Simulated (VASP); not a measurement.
# BP: quasiparticle gap under strain, part 3 of 4

Wanted: the deformation potential of the gap of BP, from G0W0. The cell is of the zinc-blende type, one of the forms listed for this formula. The start is a cell from a database of measured crystal structures.

VASP 6.6.1, plane waves and PAW; the level of theory is named at each step.

So far, quasiparticle gap on the mesh (eV): step 4 (G0W0) 1.99. Also gap on the k-mesh (eV): step 3 (empty bands) 1.33; step 5 (ground state of a strained cell, scale 0.94) 1.21.

### Step 7. G0W0, scale 0.94

This step: G0W0 on PBE; plane waves and PAW (P_GW, B_GW) (VASP 6.6.1).

G0W0 on the strained cell, with unchanged settings.

INCAR reads:

```
SYSTEM = BP
PREC = Accurate
ENCUT = 340
ISMEAR = 0
SIGMA = 0.01
LREAL = .FALSE.
GGA = PE
NBANDS = 104
ALGO = EVGW0
NELMGW = 1
ENCUTGW = 150
NOMEGA = 48
PRECFOCK = Fast
NBANDSGW = 16
LWAVE = .FALSE.
LCHARG = .FALSE.
```

POSCAR reads:

```
BP
1.0
    0.0000000000      2.2226808807      2.2226808807
    2.2226808807      0.0000000000      2.2226808807
    2.2226808807      2.2226808807      0.0000000000
P B
1 1
Direct
    0.7500000000      0.7500000000      0.7500000000
    0.0000000000      0.0000000000      0.0000000000
```

KPOINTS reads:

```
Automatic mesh
0
Gamma
6 6 6
0 0 0
```

PAW data sets: P_GW and B_GW (PBE family, release 64).

Launch:

```
> mpirun -np 8 vasp_std
```

Output:

```text
[banner, memory and clock lines left out]
running    8 mpi-ranks, on    1 nodes
[...]
[... a notice as in an earlier step ...]

 [... a notice as in an earlier step ...]

 LDA part: xc-table for (Slater+PW92), standard interpolation
 found WAVECAR, reading the header
 POSCAR, INCAR and KPOINTS ok, starting setup
[...]
reading WAVECAR
 the WAVECAR file was read successfully
 initial charge from wavefunction
 available memory per node:     66.21 GB, setting MAXMEM to     67802

 The Fermi energy was updated, please check that it is located mid-gap
 values below the HOMO (VB) or above the LUMO (CB) will cause erroneous energies
 E-fermi :   8.4701

 calculate exact exchange contribution
 the WAVEDER file was read successfully
energies w=
    0.000    0.000    0.511    0.000    1.020    0.000    1.525    0.000
    2.024    0.000    2.516    0.000    3.000    0.000    3.474    0.000
    3.940    0.000    4.397    0.000    4.846    0.000    5.288    0.000
[...]
total number of BLAS operations        396.88 Gflops
NQ=  12   -0.3333    0.3333    0.0000,
|.........|.........|.........|.........|.........|.........|.........|.........
 performed       6622000 updates of chi_q(r,r)
 total number of BLAS operations        438.75 Gflops
NQ=  13    0.5000    0.5000    0.0000,
|.........|.........|.........|.........|.........|.........|.........|.........
 performed       6947000 updates of chi_q(r,r)
 total number of BLAS operations        460.82 Gflops
NQ=  14    0.5000    0.3333    0.1667,
|.........|.........|.........|.........|.........|.........|.........|.........
 performed       7785000 updates of chi_q(r,r)
 total number of BLAS operations        516.36 Gflops
NQ=  15   -0.3333    0.3333    0.1667,
|.........|.........|.........|.........|.........|.........|.........|.........
 performed       8570000 updates of chi_q(r,r)
 total number of BLAS operations        571.86 Gflops
NQ=  16   -0.3333    0.5000    0.1667,
|.........|.........|.........|.........|.........|.........|.........|.........
 performed       9205000 updates of chi_q(r,r)
 total number of BLAS operations        614.89 Gflops
 resolving degeneracies of screened two electron integrals

 calculate QP shifts <psi_nk| G(iteration)W_0 |psi_nk>: iteration 1
 entering main loop
```

Wall time 39 s (8 MPI ranks of Intel Xeon Platinum 8259CL at 2.50GHz (Skylake/Cascade Lake), shared host); peak memory 1.3 GiB.

Parts of OUTCAR (step 7):

```text
 QP shifts <psi_nk| G(iteration)W_0 |psi_nk>: iteration 1
 for sc-GW calculations column KS-energies equals QP-energies in previous step
 and V_xc(KS)=  KS-energies - (<T + V_ion + V_H > + <T+V_H+V_ion>^1  + <V_x>^1)
 k-point   1 :       0.0000    0.0000    0.0000
  band No.  KS-energies  QP-energies   sigma(KS)   V_xc(KS)     V^pw_x(r,r')   Z            occupation Imag(sigma)
      1      -8.1589      -8.9989     -13.4003     -12.2064     -20.7853       0.7035       2.0000       1.4708
      2       7.8674       7.3506     -14.1453     -13.4904     -15.1369       0.7890       2.0000       0.0814
      3       7.8674       7.3506     -14.1453     -13.4904     -15.1369       0.7890       2.0000       0.0814
      4       7.8674       7.3506     -14.1453     -13.4904     -15.1369       0.7890       2.0000       0.0814
      5      11.3690      11.7463     -11.7824     -12.2619      -7.2881       0.7870       0.0000      -0.0606
      6      11.3690      11.7463     -11.7824     -12.2619      -7.2881       0.7870       0.0000      -0.0606
      7      11.3690      11.7463     -11.7824     -12.2619      -7.2881       0.7870       0.0000      -0.0606
      8      16.2033      16.5697     -12.3356     -12.8220      -6.0548       0.7534       0.0000      -0.1841
    ...

[... 2 parts as in an earlier step ...]

[... 1 further part left out ...]
[key lines of the parts left out:]
E-fermi :   8.4701
```

The gap is now 1.851 eV, -137 meV against the unstrained cell.

### Step 8. Ground state of a strained cell, scale 0.97

This step: PBE; plane waves and PAW (P_GW, B_GW) (VASP 6.6.1).

The volume is scaled by 0.97, at the same cutoff, mesh and band count, and the chain is run again.

INCAR reads:

```
SYSTEM = BP
PREC = Accurate
ENCUT = 340
EDIFF = 1E-08
NELM = 100
ISMEAR = 0
SIGMA = 0.01
LREAL = .FALSE.
ALGO = Normal
GGA = PE
NBANDS = 10
LORBIT = 11
LWAVE = .TRUE.
LCHARG = .FALSE.
KPAR = 8
```

POSCAR reads:

```
BP
1.0
    0.0000000000      2.2460792410      2.2460792410
    2.2460792410      0.0000000000      2.2460792410
    2.2460792410      2.2460792410      0.0000000000
P B
1 1
Direct
    0.7500000000      0.7500000000      0.7500000000
    0.0000000000      0.0000000000      0.0000000000
```

KPOINTS is that of step 7.

Launch:

```
> mpirun -np 8 vasp_std
```

Output:

```text
[... set-up lines as in an earlier step ...]
 entering main loop
       N       E                     dE             d eps       ncg     rms          rms(c)
DAV:   1     0.965221633283E+01    0.96522E+01   -0.34978E+03   320   0.611E+02
DAV:   2    -0.131813797895E+02   -0.22834E+02   -0.21452E+02   534   0.132E+02
DAV:   3    -0.136703503090E+02   -0.48897E+00   -0.48830E+00   420   0.162E+01
DAV:   4    -0.136752050782E+02   -0.48548E-02   -0.48541E-02   490   0.187E+00
[...]
DAV:  12    -0.128691582928E+02   -0.96618E-06   -0.18247E-06   388   0.111E-02    0.725E-04
DAV:  13    -0.128691581457E+02    0.14713E-06   -0.78255E-08   446   0.182E-03    0.249E-04
DAV:  14    -0.128691581440E+02    0.16711E-08   -0.63503E-09   300   0.573E-04
   1 F= -.12869158E+02 E0= -.12869158E+02  d E =-.154882E-15
 writing wavefunctions
```

Run time: 2.2 s. Hardware: 8 MPI ranks; peak memory 0.89 GiB; 10 s of CPU time.

Parts of OUTCAR (step 8):

```text
  Total        0.8462386      0.8462386      0.8462386      0.0000000      0.0000000     -0.0000000
  in kB       59.8271313     59.8271313     59.8271313      0.0000000      0.0000000     -0.0000000
  external PRESSURE =      59.8271313 kB  Pullay stress =       0.0000000 kB

 POSITION                                       TOTAL-FORCE (eV/Angst)
 -----------------------------------------------------------------------------------
      3.36912      3.36912      3.36912         0.000000      0.000000      0.000000
      0.00000      0.00000      0.00000        -0.000000     -0.000000     -0.000000
 -----------------------------------------------------------------------------------
    total drift:                                0.000000      0.000000      0.000000

  FREE ENERGIE OF THE ION-ELECTRON SYSTEM (eV)
  ---------------------------------------------------
  free  energy   TOTEN  =       -12.8691581440 eV

  energy  without entropy=      -12.8691581440  energy(sigma->0) =      -12.86915814

[... 1 part as in an earlier step ...]

[... 2 further parts left out ...]
[key lines of the parts left out:]
E-fermi :   7.5460
```

The run ends at a pressure of 5.98 GPa.

### Step 9. Empty bands, scale 0.97

The empty bands are made again, for the run that follows.

INCAR reads:

```
SYSTEM = BP
PREC = Accurate
ENCUT = 340
ISMEAR = 0
SIGMA = 0.01
LREAL = .FALSE.
GGA = PE
NBANDS = 104
ALGO = Exact
NELM = 1
LWAVE = .TRUE.
LCHARG = .FALSE.
LOPTICS = .TRUE.
NEDOS = 1000
CSHIFT = 0.1
```

POSCAR is that of step 8.

KPOINTS is that of step 8.

Launch:

```
> mpirun -np 8 vasp_std
```

Output:

```text
[... set-up lines as in an earlier step ...]
 entering main loop
       N       E                     dE             d eps       ncg     rms          rms(c)
DIA:   1    -0.128691581312E+02   -0.12869E+02    0.00000E+00     0   0.000E+00
   1 F= -.12869158E+02 E0= -.12869158E+02  d E =-.976484-105
 writing wavefunctions
 optical routines
 imaginary and real dielectric function
 recalculating local potential from charge density
 direction            1
 direction            2
 direction            3
```

It took 2.2 s on 8 MPI ranks; peak memory 0.86 GiB; 11 s of CPU time.

OUTCAR, selected parts (step 9):

```text
  Total        0.8463060      0.8463060      0.8463060      0.0000000      0.0000000      0.0000000
  in kB       59.8319007     59.8319007     59.8319007      0.0000000      0.0000000      0.0000000
  external PRESSURE =      59.8319007 kB  Pullay stress =       0.0000000 kB

 POSITION                                       TOTAL-FORCE (eV/Angst)
 -----------------------------------------------------------------------------------
      3.36912      3.36912      3.36912        -0.000000      0.000000     -0.000000
      0.00000      0.00000      0.00000         0.000000     -0.000000      0.000000
 -----------------------------------------------------------------------------------
    total drift:                                0.000000      0.000000      0.000000

  FREE ENERGIE OF THE ION-ELECTRON SYSTEM (eV)
  ---------------------------------------------------
  free  energy   TOTEN  =       -12.8691581312 eV

  energy  without entropy=      -12.8691581312  energy(sigma->0) =      -12.86915813

[... 2 parts as in an earlier step ...]

[... 1 further part left out ...]
[key lines of the parts left out:]
E-fermi :   7.6466
```

### Step 10. G0W0, scale 0.97

This step: G0W0 on PBE; plane waves and PAW (P_GW, B_GW) (VASP 6.6.1).

INCAR reads:

```
SYSTEM = BP
PREC = Accurate
ENCUT = 340
ISMEAR = 0
SIGMA = 0.01
LREAL = .FALSE.
GGA = PE
NBANDS = 104
ALGO = EVGW0
NELMGW = 1
ENCUTGW = 150
NOMEGA = 48
PRECFOCK = Fast
NBANDSGW = 16
LWAVE = .FALSE.
LCHARG = .FALSE.
```

POSCAR is that of step 9.

KPOINTS is that of step 9.

Launch:

```
> mpirun -np 8 vasp_std
```

Output:

```text
[banner, memory and clock lines left out]
running    8 mpi-ranks, on    1 nodes
[...]
[... a notice as in an earlier step ...]

 [... a notice as in an earlier step ...]

 LDA part: xc-table for (Slater+PW92), standard interpolation
 found WAVECAR, reading the header
 POSCAR, INCAR and KPOINTS ok, starting setup
[...]
reading WAVECAR
 the WAVECAR file was read successfully
 initial charge from wavefunction
 available memory per node:     66.68 GB, setting MAXMEM to     68275

 The Fermi energy was updated, please check that it is located mid-gap
 values below the HOMO (VB) or above the LUMO (CB) will cause erroneous energies
 E-fermi :   8.1294

 calculate exact exchange contribution
 the WAVEDER file was read successfully
energies w=
    0.000    0.000    0.550    0.000    1.098    0.000    1.641    0.000
    2.178    0.000    2.708    0.000    3.228    0.000    3.739    0.000
    4.240    0.000    4.732    0.000    5.216    0.000    5.691    0.000
[...]
total number of BLAS operations        426.61 Gflops
NQ=  12   -0.3333    0.3333    0.0000,
|.........|.........|.........|.........|.........|.........|.........|.........
 performed       6622000 updates of chi_q(r,r)
 total number of BLAS operations        478.19 Gflops
NQ=  13    0.5000    0.5000    0.0000,
|.........|.........|.........|.........|.........|.........|.........|.........
 performed       6947000 updates of chi_q(r,r)
 total number of BLAS operations        500.26 Gflops
NQ=  14    0.5000    0.3333    0.1667,
|.........|.........|.........|.........|.........|.........|.........|.........
 performed       7785000 updates of chi_q(r,r)
 total number of BLAS operations        555.80 Gflops
NQ=  15   -0.3333    0.3333    0.1667,
|.........|.........|.........|.........|.........|.........|.........|.........
 performed       8570000 updates of chi_q(r,r)
 total number of BLAS operations        611.30 Gflops
NQ=  16   -0.3333    0.5000    0.1667,
|.........|.........|.........|.........|.........|.........|.........|.........
 performed       9205000 updates of chi_q(r,r)
 total number of BLAS operations        666.28 Gflops
 resolving degeneracies of screened two electron integrals

 calculate QP shifts <psi_nk| G(iteration)W_0 |psi_nk>: iteration 1
 entering main loop
```

It took 39 s on 8 MPI ranks; peak memory 1.4 GiB; 4.1 min of CPU time.

Parts of OUTCAR (step 10):

```text
 QP shifts <psi_nk| G(iteration)W_0 |psi_nk>: iteration 1
 for sc-GW calculations column KS-energies equals QP-energies in previous step
 and V_xc(KS)=  KS-energies - (<T + V_ion + V_H > + <T+V_H+V_ion>^1  + <V_x>^1)
 k-point   1 :       0.0000    0.0000    0.0000
  band No.  KS-energies  QP-energies   sigma(KS)   V_xc(KS)     V^pw_x(r,r')   Z            occupation Imag(sigma)
      1      -8.2440      -9.0656     -13.3056     -12.1307     -20.6305       0.6993       2.0000       1.4389
      2       7.4941       6.9725     -14.0580     -13.3954     -15.0323       0.7873       2.0000       0.0766
      3       7.4941       6.9725     -14.0580     -13.3954     -15.0323       0.7873       2.0000       0.0766
      4       7.4941       6.9725     -14.0580     -13.3954     -15.0323       0.7873       2.0000       0.0766
      5      10.9426      11.3209     -11.6859     -12.1675      -7.2109       0.7853       0.0000      -0.0624
      6      10.9426      11.3209     -11.6859     -12.1675      -7.2109       0.7853       0.0000      -0.0624
      7      10.9426      11.3209     -11.6859     -12.1675      -7.2109       0.7853       0.0000      -0.0624
      8      15.3368      15.7071     -12.3024     -12.7944      -6.1424       0.7526       0.0000      -0.1710
    ...

[... 2 parts as in an earlier step ...]

[... 1 further part left out ...]
[key lines of the parts left out:]
E-fermi :   8.1294
```

The gap is now 1.922 eV, -66 meV against the unstrained cell.

### Step 11. Ground state of a strained cell, scale 1.03

This step: PBE; plane waves and PAW (P_GW, B_GW) (VASP 6.6.1).

The volume is scaled by 1.03, at the same cutoff, mesh and band count, and the chain is run again.

INCAR reads:

```
SYSTEM = BP
PREC = Accurate
ENCUT = 340
EDIFF = 1E-08
NELM = 100
ISMEAR = 0
SIGMA = 0.01
LREAL = .FALSE.
ALGO = Normal
GGA = PE
NBANDS = 10
LORBIT = 11
LWAVE = .TRUE.
LCHARG = .FALSE.
KPAR = 8
```

POSCAR reads:

```
BP
1.0
    0.0000000000      2.2914668077      2.2914668077
    2.2914668077      0.0000000000      2.2914668077
    2.2914668077      2.2914668077      0.0000000000
P B
1 1
Direct
    0.7500000000      0.7500000000      0.7500000000
    0.0000000000      0.0000000000      0.0000000000
```

KPOINTS is that of step 10.

Launch:

```
> mpirun -np 8 vasp_std
```

Output:

```text
[... set-up lines as in an earlier step ...]
 entering main loop
       N       E                     dE             d eps       ncg     rms          rms(c)
DAV:   1     0.747278124334E+01    0.74728E+01   -0.35941E+03   320   0.602E+02
DAV:   2    -0.131087299465E+02   -0.20582E+02   -0.19987E+02   544   0.124E+02
DAV:   3    -0.135507179581E+02   -0.44199E+00   -0.44126E+00   422   0.151E+01
DAV:   4    -0.135548313280E+02   -0.41134E-02   -0.41124E-02   496   0.189E+00
[...]
DAV:  12    -0.128830005312E+02   -0.10630E-05   -0.17112E-06   396   0.111E-02    0.670E-04
DAV:  13    -0.128830004144E+02    0.11677E-06   -0.54872E-08   476   0.157E-03    0.286E-04
DAV:  14    -0.128830004158E+02   -0.13803E-08   -0.91569E-09   338   0.631E-04
   1 F= -.12883000E+02 E0= -.12883000E+02  d E =-.525453E-66
 writing wavefunctions
```

It took 1.8 s on 8 MPI ranks; peak memory 0.93 GiB; 8.6 s of CPU time.

From OUTCAR (step 11):

```text
  Total       -0.5958037     -0.5958037     -0.5958037      0.0000000      0.0000000     -0.0000000
  in kB      -39.6682498    -39.6682498    -39.6682498      0.0000000      0.0000000     -0.0000000
  external PRESSURE =     -39.6682498 kB  Pullay stress =       0.0000000 kB

 POSITION                                       TOTAL-FORCE (eV/Angst)
 -----------------------------------------------------------------------------------
      3.43720      3.43720      3.43720         0.000000     -0.000000     -0.000000
      0.00000      0.00000      0.00000        -0.000000      0.000000      0.000000
 -----------------------------------------------------------------------------------
    total drift:                                0.000000      0.000000      0.000000

  FREE ENERGIE OF THE ION-ELECTRON SYSTEM (eV)
  ---------------------------------------------------
  free  energy   TOTEN  =       -12.8830004158 eV

  energy  without entropy=      -12.8830004158  energy(sigma->0) =      -12.88300042

[... 1 part as in an earlier step ...]

[... 2 further parts left out ...]
[key lines of the parts left out:]
E-fermi :   6.9219
```

The run ends at a pressure of -3.97 GPa.

### Step 12. Empty bands, scale 1.03

The empty bands are made again, for the run that follows.

INCAR reads:

```
SYSTEM = BP
PREC = Accurate
ENCUT = 340
ISMEAR = 0
SIGMA = 0.01
LREAL = .FALSE.
GGA = PE
NBANDS = 104
ALGO = Exact
NELM = 1
LWAVE = .TRUE.
LCHARG = .FALSE.
LOPTICS = .TRUE.
NEDOS = 1000
CSHIFT = 0.1
```

POSCAR is that of step 11.

KPOINTS is that of step 11.

Launch:

```
> mpirun -np 8 vasp_std
```

Output:

```text
[... set-up lines as in an earlier step ...]
 entering main loop
       N       E                     dE             d eps       ncg     rms          rms(c)
DIA:   1    -0.128830004050E+02   -0.12883E+02    0.00000E+00     0   0.000E+00
   1 F= -.12883000E+02 E0= -.12883000E+02  d E =-.112019E-39
 writing wavefunctions
 optical routines
 imaginary and real dielectric function
 recalculating local potential from charge density
 direction            1
 direction            2
 direction            3
```

The job ended after 2.2 s (8 MPI ranks; peak memory 0.86 GiB).

Parts of OUTCAR (step 12):

```text
  Total       -0.5957648     -0.5957648     -0.5957648      0.0000000      0.0000000      0.0000000
  in kB      -39.6656619    -39.6656619    -39.6656619      0.0000000      0.0000000      0.0000000
  external PRESSURE =     -39.6656619 kB  Pullay stress =       0.0000000 kB

 POSITION                                       TOTAL-FORCE (eV/Angst)
 -----------------------------------------------------------------------------------
      3.43720      3.43720      3.43720        -0.000000      0.000000      0.000000
      0.00000      0.00000      0.00000         0.000000     -0.000000     -0.000000
 -----------------------------------------------------------------------------------
    total drift:                                0.000000      0.000000      0.000000

  FREE ENERGIE OF THE ION-ELECTRON SYSTEM (eV)
  ---------------------------------------------------
  free  energy   TOTEN  =       -12.8830004050 eV

  energy  without entropy=      -12.8830004050  energy(sigma->0) =      -12.88300040

[... 2 parts as in an earlier step ...]

[... 1 further part left out ...]
[key lines of the parts left out:]
E-fermi :   6.8931
```

(Part 3 of 4 ends here.)

[Lines on the potential files, build, host, timing and source positions are cut from VASP's logs without a mark.]

[Logs are printed without paths, hosts, clocks, repeated set-up lines and the standing remarks that a program may print on its own settings, such as how far it seeks lower states.]

[Hosts, paths, dates, database ids (printed as entryN), source tags and the programs' standing remarks are cut or masked in the printed files.]

[Pressures printed for these runs are not shown converged in the cutoff: they can be off by several GPa and have the wrong sign.]

[In band tables of VASP the shares of atoms and orbitals are scaled to a sum of 1 inside the atoms' spheres.]
